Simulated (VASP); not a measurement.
Input of a VASP 6.6.1 run:

File INCAR:

```
PREC = Accurate
ENCUT = 520
EDIFF = 1E-7
ISMEAR = -1
SIGMA = 0.05
LREAL = F
LASPH = T
NELM = 100
ALGO = Normal
ISIF = 2
LWAVE = F
LCHARG = T
GGA = PE
LELF = T
LVHAR = T
NBANDS = 38
```

File KPOINTS:

```
regular mesh
0
Gamma
  9 9 9
```

The input POSCAR:

```
SrCu2Ge2
1.0
   -2.1212563550      2.1212563550      5.1166793676
    2.1212563550     -2.1212563550      5.1166793676
    2.1212563550      2.1212563550     -5.1166793676
Sr Ge Cu
1 2 2
Direct
    0.0063490000      0.0009700000      0.0055790000
    0.3712910000      0.3679850000      0.0013760000
    0.6285960000      0.6232880000     -0.0095100000
    0.7470940000      0.2526520000      0.5015140000
    0.2463340000      0.7634400000      0.5047800000
```

Potentials or basis: VASP PAW PBE potentials, release 64 (Sr_sv, Ge_d, Cu).

Command:

```console
$ cat potpaw_PBE.64/Sr_sv/POTCAR potpaw_PBE.64/Ge_d/POTCAR potpaw_PBE.64/Cu/POTCAR > POTCAR
$ mpirun -np 1 vasp_std > vasp.out
```

Problem. What does it give for the pressure?

Solution. 3.1 GPa.

Problem. Estimate the largest force.

Solution. 0.643 eV/Å.

Stress tensor (GPa, compression positive):
```
3.59 0.04 0.13
0.04 3.09 0.03
0.13 0.03 2.59
```

Timing: the PBE single point behind this (5 atoms in its input) took 62 min of wall time on one MPI rank of AMD EPYC 7R13 (Zen 3). The host was shared with other jobs, which can slow a run.
